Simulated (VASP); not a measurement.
# Si (C2/m) in VASP: a series of runs, part 2 of 2

VASP 6.6.1.

**3. Single point, PBE+D4**

The input, INCAR:

```
PREC = Accurate ; ENCUT = 520
EDIFF = 1E-7 ; ISMEAR = -1
SIGMA = 0.1 ; LREAL = F
LASPH = T ; NELM = 80
ALGO = Normal ; ISIF = 2
LWAVE = F ; LCHARG = F
GGA = PE ; IVDW = 13
NBANDS = 16
```

The input, KPOINTS:

```
regular mesh
0
Gamma
  5 5 5
```

The input, POSCAR:

```
Si
1.0
    0.0000000000      2.7135600000      2.7135600000
    2.7135600000      0.0000000000      2.7135600000
    6.1055100000      6.1055100000      1.3567800000
Si
4
Direct
    0.6562500000      0.6562500000      0.3750000000
    0.4375000000      0.4375000000      0.2500000000
    0.5312500000      0.5312500000      0.8750000000
    0.3125000000      0.3125000000      0.7500000000
```

Potentials or basis: VASP PAW PBE potentials, release 64 (Si).

On the command line:

```console
cat potpaw_PBE.64/Si/POTCAR > POTCAR
mpirun -np 1 vasp_std > vasp.out
```

OUTCAR:

```text
PREC = Accurate
   ENCUT = 520
   EDIFF = 1E-7
   ISMEAR = -1
   LREAL = F
   LASPH = T
   NELM = 80
   ISIF = 2
   GGA = PE
   IVDW = 13

 ion  position               nearest neighbor table
   1  0.656  0.656  0.375-   2 2.35   2 2.35   2 2.35   4 2.35
   2  0.438  0.438  0.250-   1 2.35   1 2.35   1 2.35   3 2.88
   3  0.531  0.531  0.875-   4 2.35   4 2.35   4 2.35   2 2.88
   4  0.312  0.312  0.750-   1 2.35   3 2.35   3 2.35   3 2.35

  LATTYP: Found a base centered monoclinic cell.
 ALAT       =     6.6468373864
 B/A-ratio  =     0.5773502692
 C/A-ratio  =     0.9464847243
 COS(beta)  =    -0.0880450906

  Lattice vectors:

 A1 = (   0.0000000000,   2.7135600000,   2.7135600000)
 A2 = (   2.7135600000,   0.0000000000,   2.7135600000)
 A3 = (   3.3919500000,   3.3919500000,  -4.0703400000)

Analysis of symmetry for initial positions (statically):
=====================================================================
 Subroutine PRICEL returns:
 Original cell was already a primitive cell.

 Routine SETGRP: Setting up the symmetry group for a
 base centered monoclinic supercell.

 Subroutine GETGRP returns: Found  4 space group operations
[... 175 lines left out ...]
 fundamental gap:      0.0655969134
 Fermi energy:         5.7219605105

 k-point     1 :       0.0000    0.0000    0.0000
  band No.  band energies     occupation
      1      -6.0542      2.00000
      2      -3.8481      2.00000
      3      -0.7583      2.00000
      4       4.7044      1.99992
      5       4.9157      1.99937
      6       5.2544      1.98153
[... 433 lines left out ...]
      3       1.1945      2.00000
      4       2.7122      2.00000
      5       3.1849      2.00000
      6       3.6139      2.00000
[... 8 lines left out ...]
     15      11.8351      0.00000
     16      12.3707      0.00000

 [... further k-points ...]

------------------------ aborting loop because EDIFF is reached ----------------------------------------

  DFT-D4 for vdW energy calculation

  Edisp (eV):   -1.52656

  FORCE on cell =-STRESS in cart. coord.  units (eV):
  Direction    XX          YY          ZZ          XY          YZ          ZX
  --------------------------------------------------------------------------------------
  -------------------------------------------------------------------------------------
  Total      -0.59121    -0.59121     0.22102    -0.27625    -0.81447    -0.81447
  in kB     -11.85143   -11.85143     4.43058    -5.53781   -16.32704   -16.32704
  external pressure =       -6.42 kB  Pullay stress =        0.00 kB

 VOLUME and BASIS-vectors are now :
 -----------------------------------------------------------------------------
  energy-cutoff  :      520.00
  volume of cell :       79.92
      direct lattice vectors                 reciprocal lattice vectors
     0.000000000  2.713560000  2.713560000    -0.207292266  0.161227318  0.207292266
     2.713560000  0.000000000  2.713560000     0.161227318 -0.207292266  0.207292266
     6.105510000  6.105510000  1.356780000     0.092129896  0.092129896 -0.092129896

 POSITION                                       TOTAL-FORCE (eV/Angst)
 -----------------------------------------------------------------------------------
      4.07034      4.07034      4.07034         0.040162      0.040162      0.206720
      2.71356      2.71356      2.71356        -0.108801     -0.108801     -0.369793
      6.78390      6.78390      4.07034         0.108801      0.108801      0.369793
      5.42712      5.42712      2.71356        -0.040162     -0.040162     -0.206720
 -----------------------------------------------------------------------------------
    total drift:                               -0.000000     -0.000000     -0.000000

  FREE ENERGIE OF THE ION-ELECTRON SYSTEM (eV)
  ---------------------------------------------------
  free  energy   TOTEN  =       -22.0517521104 eV

  energy  without entropy=      -22.0210731235  energy(sigma->0) =      -22.03641262
```

OSZICAR:

```text
N       E                     dE             d eps       ncg     rms          rms(c)
DAV:   1     0.250918153004E+02    0.25092E+02   -0.60229E+03  1248   0.823E+02
DAV:   2    -0.190848511305E+02   -0.44177E+02   -0.39895E+02  1648   0.118E+02
DAV:   3    -0.208443201001E+02   -0.17595E+01   -0.17435E+01  1720   0.222E+01
DAV:   4    -0.208636253107E+02   -0.19305E-01   -0.19302E-01  1576   0.300E+00
DAV:   5    -0.208639366433E+02   -0.31133E-03   -0.31132E-03  1736   0.358E-01    0.645E+00
DAV:   6    -0.206112462780E+02    0.25269E+00   -0.15720E-01  1584   0.212E+00    0.382E+00
DAV:   7    -0.205239574900E+02    0.87289E-01   -0.19409E-01  1608   0.218E+00    0.590E-01
DAV:   8    -0.205248714274E+02   -0.91394E-03   -0.16849E-02  1568   0.735E-01    0.233E-01
DAV:   9    -0.205250562979E+02   -0.18487E-03   -0.16135E-03  1608   0.220E-01    0.912E-02
DAV:  10    -0.205251560053E+02   -0.99707E-04   -0.19149E-04  1704   0.731E-02    0.472E-02
DAV:  11    -0.205251934646E+02   -0.37459E-04   -0.36919E-05  1488   0.354E-02    0.739E-03
DAV:  12    -0.205251957369E+02   -0.22723E-05   -0.25857E-06  1728   0.945E-03    0.403E-03
DAV:  13    -0.205251961983E+02   -0.46137E-06   -0.62399E-07  1496   0.443E-03    0.874E-04
DAV:  14    -0.205251962127E+02   -0.14433E-07   -0.95468E-09  1128   0.624E-04
   1 F= -.22051752E+02 E0= -.22036413E+02  d E =-.306790E-01
```

Run time: 38 s. Hardware: 1 thread of AMD EPYC 9R45 (Zen 5), shared host; peak memory 0.21 GiB.

Results:

- Free energy: -22.0518 eV
- Pressure: -0.6 GPa
- Largest force: 0.401 eV/Å
- Band gap on the k mesh: zero (bands 8 and 9 overlap by 1.26 eV)
- Dispersion energy per atom: -0.382 eV

Forces in eV/Å, atoms in the order of the input:
```
Si   0.040  0.040  0.207
Si  -0.109 -0.109 -0.370
Si   0.109  0.109  0.370
Si  -0.040 -0.040 -0.207
```

Stress tensor (GPa, compression positive):
```
-1.19 -0.55 -1.63
-0.55 -1.19 -1.63
-1.63 -1.63  0.44
```

Caveat: the k points lie up to 0.38 Å⁻¹ apart, too coarse for converged energies and pressures of a metal.

**4. Single point, PBE+D4**

The input, INCAR:

```
SYSTEM = Si
  ALGO = Normal
  EDIFF = 1E-6
  ENCUT = 520
  GGA = PE
  ISIF = 2
  ISMEAR = -1
  IVDW = 13
  LASPH = .True.
  LCHARG = .True.
  LELF = .True.
  LREAL = .False.
  LVHAR = .True.
  LWAVE = .False.
  NBANDS = 16
  NELM = 80
  PREC = Accurate
  SIGMA = 0.1
```

The input, KPOINTS:

```
k-points
0
Gamma
  5 5 5
  0 0 0
```

The input, POSCAR:

```
Si
1.0
    0.0000000000      2.7135600000      2.7135600000
    2.7135600000      0.0000000000      2.7135600000
    6.4447050000      6.4447050000      2.0351700000
Si
4
Direct
    0.6093750000      0.6093750000      0.3750000000
    0.4062500000      0.4062500000      0.2500000000
    0.4218750000      0.4218750000      0.8750000000
    0.2187500000      0.2187500000      0.7500000000
```

On the command line:

```console
cat potpaw_PBE.64/Si/POTCAR > POTCAR
mpirun -np 1 vasp_std > vasp.out
```

Run time: 37 s. Hardware: 1 thread of AMD EPYC 9R45 (Zen 5), shared host; peak memory 0.21 GiB.

The run converged. Its results:

- Free energy: -21.9319 eV
- Pressure: -2.9 GPa
- Largest force: 0.317 eV/Å
- Band gap on the k mesh: zero (bands 8 and 9 overlap by 1.48 eV)
- Dispersion energy per atom: -0.397 eV

Forces on the atoms (eV/Å):
```
Si  -0.109 -0.109  0.044
Si  -0.041 -0.041  0.311
Si   0.041  0.041 -0.311
Si   0.109  0.109 -0.044
```

Stress tensor (GPa, compression positive):
```
-2.87  1.37 -0.29
 1.37 -2.87 -0.29
-0.29 -0.29 -3.01
```

Levels at points of the mesh, in eV from the Fermi level:
```tsv
k point	band 4	band 5	band 6	band 7	band 8	band 9	band 10	band 11	band 12	band 13
(0.00, 0.00, 0.00)	-0.97	-0.86	-0.35	-0.08	0.77	1.83	2.14	3.06	3.17	3.25
```

Caveat: the k points lie up to 0.38 Å⁻¹ apart, too coarse for converged energies and pressures of a metal.

**5. Single point, PBE+D4**

The input, INCAR:

```
PREC = Accurate
ENCUT = 520
EDIFF = 1E-6
ISMEAR = -1
SIGMA = 0.1
LREAL = False
LASPH = True
NELM = 100
ALGO = Normal
ISIF = 2
LWAVE = False
LCHARG = False
GGA = PE
IVDW = 13
NBANDS = 16
```

The input, KPOINTS:

```
regular mesh
0
Gamma
  5 5 5
```

The input, POSCAR:

```
Si
1.0
    0.0000000000      2.7135600000      2.7135600000
    2.7135600000      0.0000000000      2.7135600000
    6.7839000000      6.7839000000      2.7135600000
Si
4
Direct
    0.5625000000      0.5625000000      0.3750000000
    0.3750000000      0.3750000000      0.2500000000
    0.3125000000      0.3125000000      0.8750000000
    0.1250000000      0.1250000000      0.7500000000
```

On the command line:

```console
cat potpaw_PBE.64/Si/POTCAR > POTCAR
mpirun -np 1 vasp_std > vasp.out
```

Run time: 37 s. Hardware: 1 thread of AMD EPYC 9R45 (Zen 5), shared host; peak memory 0.21 GiB.

It converged, with:

- Free energy: -21.9833 eV
- Pressure: -0.1 GPa
- Largest force: 0.175 eV/Å
- Band gap on the k mesh: zero (bands 8 and 9 overlap by 1.16 eV)
- Dispersion energy per atom: -0.383 eV

Forces on the atoms (eV/Å):
```
Si  -0.116 -0.116  0.059
Si   0.104  0.104 -0.075
Si  -0.104 -0.104  0.075
Si   0.116  0.116 -0.059
```

Stress tensor (GPa, compression positive):
```
-1.18  0.15 -1.10
 0.15 -1.18 -1.10
-1.10 -1.10  1.97
```

Levels at points of the mesh, in eV from the Fermi level:
```csv
k point,band 4,band 5,band 6,band 7,band 8,band 9,band 10,band 11,band 12,band 13
"(0.00, 0.00, 0.00)",-1.20,-0.93,-0.92,-0.41,0.46,1.56,2.33,2.46,2.88,3.35
```

Caveat: the k points lie up to 0.38 Å⁻¹ apart, too coarse for converged energies and pressures of a metal.

**6. Summary**

```tsv
cell	gap on the mesh (eV)	pressure (GPa)	largest force (eV/Å)
a = 3.838, b = 3.838, c = 8.183 Å, angles 56.2, 56.2, 60.0°, 4 atoms	none	-1.7	1.01
a = 3.838, b = 3.838, c = 8.740 Å, angles 52.9, 52.9, 60.0°, 4 atoms	none	-0.6	0.40
a = 3.838, b = 3.838, c = 9.339 Å, angles 50.1, 50.1, 60.0°, 4 atoms	none	-2.9	0.32
a = 3.838, b = 3.838, c = 9.970 Å, angles 47.7, 47.7, 60.0°, 4 atoms	none	-0.1	0.17
```

Alike in all rows: task single point; level PBE+D4; potentials or basis VASP PAW PBE potentials, release 64 (Si); no spin polarisation; k mesh 5 × 5 × 5; cutoff (eV) 520; smearing fermi-dirac 0.1 eV.

Caveats: all runs use coarse meshes; semilocal functionals underestimate gaps, so a narrow gap can read as zero (at least some runs); forces of over 1 eV/Å act on the atoms, so gaps and moduli don't describe the material at rest (at least some runs).

Absolute energies hang on the potentials; compare differences alone.

The gap in the log of VASP goes by the Fermi energy; the results here count the filled bands.